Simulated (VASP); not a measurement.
# YS (I4/mmm) in VASP: reference runs

Reference runs on YS: the cell as given.

Program: VASP 6.6.1. These are calculated values, not measurements. Logs are shortened: lines on timing, memory, paths and dates and some standing lists are left out, and cuts for length are marked.

### Step 1. The structure

Symmetry: I4/mmm, No. 139, tetragonal system. Conventional cell: a = 3.818 Å, b = 3.818 Å, c = 21.350 Å, α = 90.00°, β = 90.00°, γ = 90.00°. Around Y (site symmetry 4mm) lie 5 S at 2.75 to 2.79 Å. Around S (site symmetry 4mm) lie 5 Y at 2.75 to 2.79 Å.

The cell comes from a database or a generator and needn't be the stable form of this composition.

### Step 2. Single point, PBE

File INCAR:

```
ALGO     = Normal         # electronic algorithm
EDIFF    = 1E-7           # SCF threshold, eV
ENCUT    = 520            # plane-wave cutoff, eV
GGA      = PE             # functional
ISIF     = 2              # what is computed and relaxed
ISMEAR   = -1             # smearing method
LASPH    = True           # aspherical terms in the spheres
LCHARG   = False          # write CHGCAR
LREAL    = False          # projectors in reciprocal space
LWAVE    = False          # write WAVECAR
NBANDS   = 25             # bands
NELM     = 80             # most SCF steps
PREC     = Accurate       # precision mode
SIGMA    = 0.05           # smearing width, eV
```

File KPOINTS:

```
k-points
0
Gamma
  10 10 10
```

File POSCAR:

```
YS
1.0
   -1.9087530000      1.9087530000     10.6748600000
    1.9087530000     -1.9087530000     10.6748600000
    1.9087530000      1.9087530000    -10.6748600000
Y S
2 2
Direct
    0.6963460000      0.6963460000      0.0000000000
    0.3036540000      0.3036540000      0.0000000000
    0.8270400000      0.8270400000      0.0000000000
    0.1729600000      0.1729600000      0.0000000000
```

Potentials or basis: VASP PAW PBE potentials, release 64 (Y_sv, S).

Launch:

```
$ cat potpaw_PBE.64/Y_sv/POTCAR potpaw_PBE.64/S/POTCAR > POTCAR
$ mpirun -np 1 vasp_std > vasp.out
```

OUTCAR:

```text
EDIFF = 1E-7
   ENCUT = 520
   GGA = PE
   ISIF = 2
   ISMEAR = -1
   LASPH = True
   LREAL = False
   NELM = 80
   PREC = Accurate

 ion  position               nearest neighbor table
   1  0.696  0.696  0.000-   4 2.75   4 2.75   4 2.75   4 2.75   3 2.79   2 3.54   2 3.54   2 3.54
                             2 3.54
   2  0.304  0.304  0.000-   3 2.75   3 2.75   3 2.75   3 2.75   4 2.79   1 3.54   1 3.54   1 3.54
                             1 3.54
   3  0.827  0.827  0.000-   2 2.75   2 2.75   2 2.75   2 2.75   1 2.79
   4  0.173  0.173  0.000-   1 2.75   1 2.75   1 2.75   1 2.75   2 2.79

  LATTYP: Found a body centered tetragonal cell.
 ALAT       =     3.8175060000
 C/A-ratio  =     5.5925832206

  Lattice vectors:

 A1 = (  -1.9087530000,   1.9087530000,  10.6748600000)
 A2 = (   1.9087530000,  -1.9087530000,  10.6748600000)
 A3 = (   1.9087530000,   1.9087530000, -10.6748600000)

Analysis of symmetry for initial positions (statically):
=====================================================================
 Subroutine PRICEL returns:
 Original cell was already a primitive cell.

 Routine SETGRP: Setting up the symmetry group for a
 body centered tetragonal supercell.

 Subroutine GETGRP returns: Found 16 space group operations
 (whereof 16 operations were pure point group operations)
 out of a pool of 16 trial point group operations.

The static configuration has the point symmetry D_4h.

Analysis of symmetry for dynamics (positions and initial velocities):
=====================================================================
 Subroutine PRICEL returns:
 Original cell was already a primitive cell.

 Routine SETGRP: Setting up the symmetry group for a
 body centered tetragonal supercell.

 Subroutine GETGRP returns: Found 16 space group operations
 (whereof 16 operations were pure point group operations)
 out of a pool of 16 trial point group operations.

The dynamic configuration has the point symmetry D_4h.

 Subroutine INISYM returns: Found 16 space group operations
 (whereof 16 operations are pure point group operations),
 and found     1 'primitive' translations

----------------------------------------------------------------------------------------

                                     Primitive cell

  volume of cell :     155.5685

  direct lattice vectors                    reciprocal lattice vectors
    -1.908753000  1.908753000 10.674860000     0.000000000  0.261951127  0.046839022
     1.908753000 -1.908753000 10.674860000     0.261951127  0.000000000  0.046839022
     1.908753000  1.908753000-10.674860000     0.261951127  0.261951127  0.000000000

  length of vectors
    11.010872447 11.010872447 11.010872447     0.266105782  0.266105782  0.370454837

  position of ions in fractional coordinates (direct lattice)
     0.696346000  0.696346000  0.000000000
     0.303654000  0.303654000  0.000000000
     0.827040000  0.827040000  0.000000000
     0.172960000  0.172960000  0.000000000

  ion indices of the primitive-cell ions
   primitive index   ion index
                 1           1
                 2           2
                 3           3
                 4           4

----------------------------------------------------------------------------------------

 KPOINTS: k-points

Automatic generation of k-mesh.
 Grid dimensions read from file:
 generate k-points for:   10   10   10

 Generating k-lattice:

  Cartesian coordinates                     Fractional coordinates (reciprocal lattice)
     0.000000000  0.026195113  0.004683902     0.100000000  0.000000000 -0.000000000
     0.026195113  0.000000000  0.004683902     0.000000000  0.100000000 -0.000000000
     0.026195113  0.026195113  0.000000000     0.000000000  0.000000000  0.100000000

  Length of vectors
     0.026610578  0.026610578  0.037045484

  Shift w.r.t. Gamma in fractional coordinates (k-lattice)
     0.000000000  0.000000000  0.000000000

 Subroutine IBZKPT returns following result:
 ===========================================

 Found    102 irreducible k-points:

 Following reciprocal coordinates:
            Coordinates               Weight
  0.000000  0.000000  0.000000      1.000000
  0.100000  0.000000 -0.000000      8.000000
  0.200000  0.000000 -0.000000      8.000000
  0.300000  0.000000 -0.000000      8.000000
  0.400000  0.000000 -0.000000      8.000000
  0.500000  0.000000 -0.000000      4.000000
[... 16 lines left out ...]
  0.300000  0.300000 -0.000000      8.000000
  0.400000  0.300000 -0.000000     16.000000
 [... further k-points ...]
   k-points           NKPTS =    102   k-points in BZ     NKDIM =    102   number of bands    NBANDS=     25
   number of dos      NEDOS =    301   number of ions     NIONS =      4
   total plane-waves  NPLWV = 592704
   dimension x,y,z NGX =    84 NGY =   84 NGZ =   84
   dimension x,y,z NGXF=   168 NGYF=  168 NGZF=  168
   ions per type =               2   2
   NGX,Y,Z   is equivalent  to a cutoff of  12.68, 12.68, 12.68 a.u.
   NGXF,Y,Z  is equivalent  to a cutoff of  25.37, 25.37, 25.37 a.u.
 SYSTEM =  unknown system
   PREC   = accura    normal or accurate (medium, high low for compatibility)
   ISTART =      0    job   : 0-new  1-cont  2-samecut
   ICHARG =      2    charge: 1-file 2-atom 10-const
   ISPIN  =      1    spin polarized calculation?
   LNONCOLLINEAR =      F non collinear calculations
   LSORBIT =      F    spin-orbit coupling
   LASPH  =      T    aspherical Exc in radial PAW
   ENCUT  =  520.0 eV  38.22 Ry    6.18 a.u.  20.47 20.47 20.47*2*pi/ulx,y,z
   NELM   =     80;   NELMIN=  2; NELMDL= -5     # of ELM steps
   EDIFF  = 0.1E-06   stopping-criterion for ELM
   LREAL  =      F    real-space projection
   EDIFFG = 0.1E-05   stopping-criterion for IOM
   NSW    =      0    number of steps for IOM
   IBRION =     -1    ionic relax: 0-MD 1-quasi-New 2-CG
   NFREE  =      0    steps in history (QN), initial steepest desc. (CG)
   ISIF   =      2    stress and relaxation
   ISYM   =      2    0-nonsym 1-usesym 2-fastsym
   POTIM  = 0.5000    time-step for ionic-motion
   TEBEG  =    0.0;   TEEND  =   0.0 temperature during run
   PSTRESS=    0.0 pullay stress
   NELECT =      34.0000    total number of electrons
   NUPDOWN=      -1.0000    fix difference up-down
   EMIN   =  10.00;   EMAX   =-10.00  energy-range for DOS
   EFERMI =   0.00;   METHOD = LEGACY
   ISMEAR =    -1;   SIGMA  =   0.05  broadening in eV -4-tet -1-fermi 0-gaus
   EFERMI_NEDOS =   21; number of points for ismear=-14 and -15
   IALGO  =     38    algorithm
   IMIX   =      4    mixing-type and parameters
     AMIX     =   0.40;   BMIX     =  1.00
     AMIX_MAG =   1.60;   BMIX_MAG =  1.00
  volume/ion in A,a.u.               =      38.89       262.46
  Fermi-wavevector in a.u.,A,eV,Ry     =   0.986114  1.863486 13.230596  0.972421
  Thomas-Fermi vector in A             =   2.117471
   LORBIT       =      0    0 simple, 1 ext, 2 COOP (PROOUT), +10 PAW based schemes
   GGA     = PE    functional components
   LHFCALC =     F    Hartree Fock is set to
   AEXX    =    0.0000 exact exchange contribution
   IVDW    =     0    specifies the selected vdW correction
   LEPSILON=     F    determine dielectric tensor
   LRPA    =     F    only Hartree local field effects (RPA)
 non-spin polarized calculation
  energy-cutoff  :      520.00
  volume of cell :      155.57
 maximum number of plane-waves:      4208
 NGX is ok and might be reduce to    84
   NGX = 41   NGY = 41   NGZ = 41

 number of electron      34.0000000 magnetization

 Free energy of the ion-electron system (eV)
  ---------------------------------------------------
  ext. energy  EPLUGINS =         0.00000000
  ---------------------------------------------------
  free energy    TOTEN  =       -28.34642350 eV

  energy without entropy =      -28.33066855  energy(sigma->0) =      -28.33854602

 E-fermi :   2.2047     XC(G=0):  -6.6712

 val. band max:        2.1911596644   @ k =  -0.3000   0.4000   0.1000
 cond. band min:       2.2501683157   @ k =  -0.3000   0.4000   0.3000
 fundamental gap:      0.0590086513
 Fermi energy:         2.2047018826

 k-point     1 :       0.0000    0.0000    0.0000
  band No.  band energies     occupation
      1     -40.9446      2.00000
      2     -40.8900      2.00000
      3     -21.1595      2.00000
      4     -20.9621      2.00000
      5     -20.9621      2.00000
      6     -20.9333      2.00000
[... 17 lines left out ...]
     24       4.5846      0.00000
     25       4.9216      0.00000

 k-point     2 :       0.1000    0.0000   -0.0000
  band No.  band energies     occupation
      1     -40.9421      2.00000
      2     -40.8902      2.00000
      3     -21.1590      2.00000
      4     -21.0234      2.00000
      5     -20.9554      2.00000
      6     -20.8963      2.00000
[... 17 lines left out ...]
     24       5.0106      0.00000
     25       5.0195      0.00000

 k-point     3 :       0.2000    0.0000   -0.0000
  band No.  band energies     occupation
      1     -40.9353      2.00000
      2     -40.8911      2.00000
      3     -21.1645      2.00000
      4     -21.1110      2.00000
      5     -20.9369      2.00000
      6     -20.8816      2.00000
[... 17 lines left out ...]
     24       5.1585      0.00000
     25       5.7292      0.00000

 k-point     4 :       0.3000    0.0000   -0.0000
  band No.  band energies     occupation
      1     -40.9256      2.00000
      2     -40.8935      2.00000
      3     -21.1939      2.00000
      4     -21.1923      2.00000
      5     -20.9196      2.00000
      6     -20.9103      2.00000
[... 17 lines left out ...]
     24       5.3276      0.00000
     25       5.5223      0.00000
[... 477 lines left out ...]
 k-point    22 :      -0.2000    0.2000    0.0000
  band No.  band energies     occupation
      1     -40.9271      2.00000
      2     -40.8913      2.00000
      3     -21.1623      2.00000
      4     -21.0948      2.00000
      5     -21.0379      2.00000
      6     -20.9073      2.00000
[... 17 lines left out ...]
     24       5.1532      0.00000
     25       5.8867      0.00000

 k-point    23 :       0.3000    0.3000   -0.0000
  band No.  band energies     occupation
      1     -40.9115      2.00000
      2     -40.8926      2.00000
      3     -21.1765      2.00000
      4     -21.1048      2.00000
      5     -21.1000      2.00000
      6     -20.9583      2.00000
[... 17 lines left out ...]
     24       5.4600      0.00000
     25       6.2226      0.00000

 k-point    24 :       0.4000    0.3000   -0.0000
  band No.  band energies     occupation
      1     -40.9042      2.00000
      2     -40.8942      2.00000
      3     -21.1880      2.00000
      4     -21.1629      2.00000
      5     -21.0496      2.00000
      6     -20.9749      2.00000
[... 17 lines left out ...]
     24       5.8732      0.00000
     25       6.3734      0.00000

 [... further k-points ...]

------------------------ aborting loop because EDIFF is reached ----------------------------------------

  FORCE on cell =-STRESS in cart. coord.  units (eV):
  Direction    XX          YY          ZZ          XY          YZ          ZX
  --------------------------------------------------------------------------------------
  -------------------------------------------------------------------------------------
  Total       -0.4404498     -0.4404498     -0.2005099      0.0000000      0.0000000      0.0000000
  in kB       -4.5361285     -4.5361285     -2.0650228      0.0000000      0.0000000      0.0000000
  external PRESSURE =      -3.7124266 kB  Pullay stress =       0.0000000 kB

 VOLUME and BASIS-vectors are now :
 -----------------------------------------------------------------------------
  energy-cutoff  :      520.00
  volume of cell :      155.57
      direct lattice vectors                 reciprocal lattice vectors
    -1.908753000  1.908753000 10.674860000     0.000000000  0.261951127  0.046839022
     1.908753000 -1.908753000 10.674860000     0.261951127  0.000000000  0.046839022
     1.908753000  1.908753000-10.674860000     0.261951127  0.261951127  0.000000000

 POSITION                                       TOTAL-FORCE (eV/Angst)
 -----------------------------------------------------------------------------------
      0.00000      0.00000     14.86679        -0.000000     -0.000000      0.011493
      0.00000      0.00000      6.48293        -0.000000     -0.000000     -0.011493
      0.00000      0.00000     17.65707         0.000000      0.000000     -0.045155
      0.00000      0.00000      3.69265        -0.000000     -0.000000      0.045155
 -----------------------------------------------------------------------------------
    total drift:                                0.000000      0.000000     -0.000000

  FREE ENERGIE OF THE ION-ELECTRON SYSTEM (eV)
  ---------------------------------------------------
  free  energy   TOTEN  =       -28.3464234980 eV

  energy  without entropy=      -28.3306685500  energy(sigma->0) =      -28.33854602
```

Wall time 53 min (1 thread of Intel Xeon Platinum 8488C (Sapphire Rapids), shared host); peak memory 1.4 GiB.

Results:

| Property | Result |
| --- | --- |
| Free energy | -28.3464 eV |
| Pressure | -0.4 GPa |
| Largest force | 0.045 eV/Å |
| Band gap on the k mesh | none (metal or under the smearing width) |

Forces in eV/Å, atoms in the order of the input:
```
Y    0.000  0.000  0.011
Y    0.000  0.000 -0.011
S    0.000  0.000 -0.045
S    0.000  0.000  0.045
```

Stress tensor (GPa, compression positive):
```
-0.45  0.00  0.00
 0.00 -0.45  0.00
 0.00  0.00 -0.21
```

Levels at points of the mesh, in eV from the Fermi level:
```csv
k point,band 13,band 14,band 15,band 16,band 17,band 18,band 19,band 20,band 21,band 22
"(0.00, 0.00, 0.00)",-3.28,-3.28,-3.13,-3.13,-1.74,-0.18,0.48,1.02,1.02,1.38
"(0.50, 0.00, 0.00)",-4.45,-4.45,-4.22,-4.22,0.90,0.95,2.23,2.28,2.38,2.38
"(0.50, 0.50, 0.00)",-4.48,-4.48,-3.85,-3.85,-1.12,-1.12,2.73,2.77,3.37,3.39
"(0.50, 0.50, 0.50)",-3.28,-3.28,-3.13,-3.13,-1.74,-0.18,0.86,1.02,1.02,1.38
```
